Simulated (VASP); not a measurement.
# Sr3Mg (Pm-3m) in VASP: notebook, part 2 of 2

VASP 6.6.1.

## 4. Single point, PBEsol

This run uses another cell than the first one, of 44.19 Å³/atom.

File INCAR:

```
PREC     = Accurate       # precision mode
ENCUT    = 520            # plane-wave cutoff, eV
EDIFF    = 1E-6           # SCF threshold, eV
ISMEAR   = -1             # smearing method
SIGMA    = 0.1            # smearing width, eV
LREAL    = False          # projectors in reciprocal space
LASPH    = True           # aspherical terms in the spheres
NELM     = 60             # most SCF steps
ALGO     = Normal         # electronic algorithm
ISIF     = 2              # what is computed and relaxed
LWAVE    = False          # write WAVECAR
LCHARG   = True           # write CHGCAR
GGA      = PS             # functional
LELF     = True           # ELF
LVHAR    = True         
NBANDS   = 24             # bands
```

File KPOINTS:

```
regular mesh
0
Gamma
  4 4 4
```

File POSCAR:

```
Sr3Mg
1.0
    5.6122979178      0.0000000000      0.0000000000
    0.0000000000      5.6122979178      0.0000000000
    0.0000000000      0.0000000000      5.6122979178
Sr Mg
3 1
Direct
    0.5000000000      0.5000000000      0.0000000000
    0.5000000000      0.0000000000      0.5000000000
    0.0000000000      0.5000000000      0.5000000000
    0.0000000000      0.0000000000      0.0000000000
```

Potentials or basis: VASP PAW PBE potentials, release 64 (Sr_sv, Mg).

Run with:

```sh
cat potpaw_PBE.64/Sr_sv/POTCAR potpaw_PBE.64/Mg/POTCAR > POTCAR
mpirun -np 1 vasp_std > vasp.out
```

OUTCAR:

```text
PREC = Accurate
   ENCUT = 520
   EDIFF = 1E-6
   ISMEAR = -1
   LREAL = False
   LASPH = True
   NELM = 60
   ISIF = 2
   GGA = PS

 ion  position               nearest neighbor table
   1  0.500  0.500  0.000-   2 3.97   3 3.97   4 3.97   2 3.97   3 3.97   2 3.97   4 3.97   2 3.97
                             3 3.97   4 3.97   3 3.97   4 3.97
   2  0.500  0.000  0.500-   1 3.97   3 3.97   4 3.97   1 3.97   4 3.97   1 3.97   3 3.97   1 3.97
                             3 3.97   4 3.97   4 3.97   3 3.97
   3  0.000  0.500  0.500-   1 3.97   2 3.97   4 3.97   1 3.97   4 3.97   2 3.97   4 3.97   4 3.97
                             1 3.97   2 3.97   1 3.97   2 3.97
   4  0.000  0.000  0.000-   1 3.97   2 3.97   3 3.97   2 3.97   3 3.97   1 3.97   3 3.97   3 3.97
                             1 3.97   2 3.97   2 3.97   1 3.97

  LATTYP: Found a simple cubic cell.
 ALAT       =     5.6122979178

  Lattice vectors:

 A1 = (   5.6122979178,   0.0000000000,   0.0000000000)
 A2 = (   0.0000000000,   5.6122979178,   0.0000000000)
 A3 = (   0.0000000000,   0.0000000000,   5.6122979178)

Analysis of symmetry for initial positions (statically):
=====================================================================
 Subroutine PRICEL returns:
 Original cell was already a primitive cell.

 Routine SETGRP: Setting up the symmetry group for a
 simple cubic supercell.

 Subroutine GETGRP returns: Found 48 space group operations
 (whereof 48 operations were pure point group operations)
 out of a pool of 48 trial point group operations.

The static configuration has the point symmetry O_h .

Analysis of symmetry for dynamics (positions and initial velocities):
=====================================================================
 Subroutine PRICEL returns:
 Original cell was already a primitive cell.

 Routine SETGRP: Setting up the symmetry group for a
 simple cubic supercell.

 Subroutine GETGRP returns: Found 48 space group operations
 (whereof 48 operations were pure point group operations)
 out of a pool of 48 trial point group operations.

The dynamic configuration has the point symmetry O_h .

 Subroutine INISYM returns: Found 48 space group operations
 (whereof 48 operations are pure point group operations),
 and found     1 'primitive' translations

----------------------------------------------------------------------------------------

                                     Primitive cell

  volume of cell :     176.7755

  direct lattice vectors                    reciprocal lattice vectors
     5.612297918  0.000000000  0.000000000     0.178180135  0.000000000  0.000000000
     0.000000000  5.612297918  0.000000000     0.000000000  0.178180135  0.000000000
     0.000000000  0.000000000  5.612297918     0.000000000  0.000000000  0.178180135

  length of vectors
     5.612297918  5.612297918  5.612297918     0.178180135  0.178180135  0.178180135

  position of ions in fractional coordinates (direct lattice)
     0.500000000  0.500000000  0.000000000
     0.500000000  0.000000000  0.500000000
     0.000000000  0.500000000  0.500000000
     0.000000000  0.000000000  0.000000000

  ion indices of the primitive-cell ions
   primitive index   ion index
                 1           1
                 2           2
                 3           3
                 4           4

[... 25 lines left out ...]

 Following reciprocal coordinates:
            Coordinates               Weight
  0.000000  0.000000  0.000000      1.000000
  0.250000  0.000000  0.000000      6.000000
  0.500000  0.000000  0.000000      3.000000
  0.250000  0.250000  0.000000     12.000000
  0.500000  0.250000  0.000000     12.000000
  0.500000  0.500000  0.000000      3.000000
  0.250000  0.250000  0.250000      8.000000
  0.500000  0.250000  0.250000     12.000000
  0.500000  0.500000  0.250000      6.000000
  0.500000  0.500000  0.500000      1.000000
   k-points           NKPTS =     10   k-points in BZ     NKDIM =     10   number of bands    NBANDS=     24
   number of dos      NEDOS =    301   number of ions     NIONS =      4
   total plane-waves  NPLWV =  74088
   dimension x,y,z NGX =    42 NGY =   42 NGZ =   42
   dimension x,y,z NGXF=    84 NGYF=   84 NGZF=   84
   ions per type =               3   1
   NGX,Y,Z   is equivalent  to a cutoff of  12.44, 12.44, 12.44 a.u.
   NGXF,Y,Z  is equivalent  to a cutoff of  24.88, 24.88, 24.88 a.u.
 SYSTEM =  unknown system
   PREC   = accura    normal or accurate (medium, high low for compatibility)
   ISTART =      0    job   : 0-new  1-cont  2-samecut
   ICHARG =      2    charge: 1-file 2-atom 10-const
   ISPIN  =      1    spin polarized calculation?
   LNONCOLLINEAR =      F non collinear calculations
   LSORBIT =      F    spin-orbit coupling
   LASPH  =      T    aspherical Exc in radial PAW
   ENCUT  =  520.0 eV  38.22 Ry    6.18 a.u.  10.44 10.44 10.44*2*pi/ulx,y,z
   NELM   =     60;   NELMIN=  2; NELMDL= -5     # of ELM steps
   EDIFF  = 0.1E-05   stopping-criterion for ELM
   LREAL  =      F    real-space projection
   EDIFFG = 0.1E-04   stopping-criterion for IOM
   NSW    =      0    number of steps for IOM
   IBRION =     -1    ionic relax: 0-MD 1-quasi-New 2-CG
   NFREE  =      0    steps in history (QN), initial steepest desc. (CG)
   ISIF   =      2    stress and relaxation
   ISYM   =      2    0-nonsym 1-usesym 2-fastsym
   POTIM  = 0.5000    time-step for ionic-motion
   TEBEG  =    0.0;   TEEND  =   0.0 temperature during run
   PSTRESS=    0.0 pullay stress
   NELECT =      32.0000    total number of electrons
   NUPDOWN=      -1.0000    fix difference up-down
   EMIN   =  10.00;   EMAX   =-10.00  energy-range for DOS
   EFERMI =   0.00;   METHOD = LEGACY
   ISMEAR =    -1;   SIGMA  =   0.10  broadening in eV -4-tet -1-fermi 0-gaus
   EFERMI_NEDOS =   21; number of points for ismear=-14 and -15
   IALGO  =     38    algorithm
   IMIX   =      4    mixing-type and parameters
     AMIX     =   0.40;   BMIX     =  1.00
     AMIX_MAG =   1.60;   BMIX_MAG =  1.00
  volume/ion in A,a.u.               =      44.19       298.24
  Fermi-wavevector in a.u.,A,eV,Ry     =   0.926085  1.750047 11.668807  0.857633
  Thomas-Fermi vector in A             =   2.052009
   LORBIT       =      0    0 simple, 1 ext, 2 COOP (PROOUT), +10 PAW based schemes
   GGA     = PS    functional components
   LHFCALC =     F    Hartree Fock is set to
   AEXX    =    0.0000 exact exchange contribution
   IVDW    =     0    specifies the selected vdW correction
   LEPSILON=     F    determine dielectric tensor
   LRPA    =     F    only Hartree local field effects (RPA)
 non-spin polarized calculation
  energy-cutoff  :      520.00
  volume of cell :      176.78
 maximum number of plane-waves:      4782
 NGX is ok and might be reduce to    42
   NGX = 21   NGY = 21   NGZ = 21

 number of electron      31.9999999 magnetization

 Free energy of the ion-electron system (eV)
  ---------------------------------------------------
  ext. energy  EPLUGINS =         0.00000000
  ---------------------------------------------------
  free energy    TOTEN  =        -7.21116467 eV

  energy without entropy =       -7.03499243  energy(sigma->0) =       -7.12307855

 E-fermi :   1.7299     XC(G=0):  -7.7900

 val. band max:        1.7292249010   @ k =   0.5000   0.2500   0.2500
 cond. band min:       1.7568671388   @ k =   0.5000   0.5000   0.2500
 fundamental gap:      0.0276422378
 Fermi energy:         1.7298647835

 k-point     1 :       0.0000    0.0000    0.0000
  band No.  band energies     occupation
      1     -34.5638      2.00000
      2     -34.5261      2.00000
      3     -34.5261      2.00000
      4     -16.7080      2.00000
      5     -16.7080      2.00000
      6     -16.7080      2.00000
[... 259 lines left out ...]
     23       4.1751      0.00000
     24       4.7964      0.00000

------------------------ aborting loop because EDIFF is reached ----------------------------------------

  FORCE on cell =-STRESS in cart. coord.  units (eV):
  Direction    XX          YY          ZZ          XY          YZ          ZX
  --------------------------------------------------------------------------------------
  -------------------------------------------------------------------------------------
  Total       -0.3910459     -0.3910459     -0.3910459      0.0000000      0.0000000      0.0000000
  in kB       -3.5441836     -3.5441836     -3.5441836      0.0000000      0.0000000      0.0000000
  external PRESSURE =      -3.5441836 kB  Pullay stress =       0.0000000 kB

 VOLUME and BASIS-vectors are now :
 -----------------------------------------------------------------------------
  energy-cutoff  :      520.00
  volume of cell :      176.78
      direct lattice vectors                 reciprocal lattice vectors
     5.612297918  0.000000000  0.000000000     0.178180135  0.000000000  0.000000000
     0.000000000  5.612297918  0.000000000     0.000000000  0.178180135  0.000000000
     0.000000000  0.000000000  5.612297918     0.000000000  0.000000000  0.178180135

 POSITION                                       TOTAL-FORCE (eV/Angst)
 -----------------------------------------------------------------------------------
      2.80615      2.80615      0.00000         0.000000      0.000000      0.000000
      2.80615      0.00000      2.80615         0.000000      0.000000      0.000000
      0.00000      2.80615      2.80615         0.000000      0.000000      0.000000
      0.00000      0.00000      0.00000         0.000000      0.000000      0.000000
 -----------------------------------------------------------------------------------
    total drift:                                0.000000     -0.000000     -0.000000

  FREE ENERGIE OF THE ION-ELECTRON SYSTEM (eV)
  ---------------------------------------------------
  free  energy   TOTEN  =        -7.2111646674 eV

  energy  without entropy=       -7.0349924270  energy(sigma->0) =       -7.12307855
```

Wall time 90 s (1 thread of AMD EPYC 7R13, shared host); peak memory 0.23 GiB.

Results:

| Property | Result |
| --- | --- |
| Free energy | -7.2112 eV |
| Pressure | -0.4 GPa |
| Band gap on the k mesh | zero (bands 16 and 17 overlap by 0.46 eV) |

Levels at points of the mesh, in eV from the Fermi level:
```
           k point  band 14  band 15  band 16  band 17  band 18  band 19
(0.00, 0.00, 0.00)    -1.30    -0.08    -0.08     0.70     0.70     0.70
(0.50, 0.00, 0.00)    -2.58    -0.23     0.28     0.28     0.94     1.14
(0.50, 0.50, 0.00)    -1.52    -1.52    -0.95     0.26     1.04     1.29
(0.50, 0.50, 0.50)    -0.76    -0.76    -0.76    -0.14    -0.14    -0.14
```

Caveat: the PAW data sets were made with another functional, which shifts forces and pressure a little.

## 5. Single point, PBEsol

This run uses another cell than the first one, of 45.10 Å³/atom.

File INCAR:

```
PREC = Accurate ; ENCUT = 520
EDIFF = 1E-6 ; ISMEAR = -1
SIGMA = 0.1 ; LREAL = F
LASPH = T ; NELM = 80
ALGO = Normal ; ISIF = 2
LWAVE = F ; LCHARG = F
GGA = PS ; NBANDS = 24
```

File KPOINTS:

```
Automatic mesh
0
Gamma
  4 4 4
```

File POSCAR:

```
Sr3Mg
1.0
    5.6502200000      0.0000000000      0.0000000000
    0.0000000000      5.6502200000      0.0000000000
    0.0000000000      0.0000000000      5.6502200000
Sr Mg
3 1
Direct
    0.5000000000      0.5000000000      0.0000000000
    0.5000000000      0.0000000000      0.5000000000
    0.0000000000      0.5000000000      0.5000000000
    0.0000000000      0.0000000000      0.0000000000
```

Run with:

```sh
cat potpaw_PBE.64/Sr_sv/POTCAR potpaw_PBE.64/Mg/POTCAR > POTCAR
mpirun -np 1 vasp_std > vasp.out
```

It took 82 s on 1 thread of AMD EPYC 7R13, shared host; peak memory 0.23 GiB.

It converged, with:

```yaml
Free_energy: -7.2001 eV
Pressure: -0.6 GPa
Band_gap_on_the_k_mesh: zero (bands 16 and 17 overlap by 0.48 eV)
```

Levels at points of the mesh, in eV from the Fermi level:
| k point | band 14 | band 15 | band 16 | band 17 | band 18 | band 19 |
| --- | --- | --- | --- | --- | --- | --- |
| (0.00, 0.00, 0.00) | -1.27 | -0.06 | -0.06 | 0.71 | 0.71 | 0.71 |
| (0.50, 0.00, 0.00) | -2.57 | -0.21 | 0.28 | 0.28 | 0.94 | 1.14 |
| (0.50, 0.50, 0.00) | -1.52 | -1.52 | -0.98 | 0.27 | 1.03 | 1.28 |
| (0.50, 0.50, 0.50) | -0.76 | -0.76 | -0.76 | -0.16 | -0.16 | -0.16 |

Caveat: the PAW data sets were made with another functional, which shifts forces and pressure a little.

## 6. The runs side by side

```csv
cell,gap on the mesh (eV),pressure (GPa)
"a = 5.535 Å, 4 atoms",none,0.3
"a = 5.574 Å, 4 atoms",none,-0.1
"a = 5.612 Å, 4 atoms",none,-0.4
"a = 5.650 Å, 4 atoms",none,-0.6
```

Alike in all rows: task single point; level PBEsol; potentials or basis VASP PAW PBE potentials, release 64 (Sr_sv, Mg); no spin polarisation; k mesh 4 × 4 × 4; cutoff (eV) 520; smearing fermi-dirac 0.1 eV.

Caveats: the PAW data sets were made with another functional, which shifts forces and pressure a little.

Total energies depend on the potentials used, so only differences within one code and one set of settings carry meaning.

The gap in the log of VASP goes by the Fermi energy; the results here count the filled bands.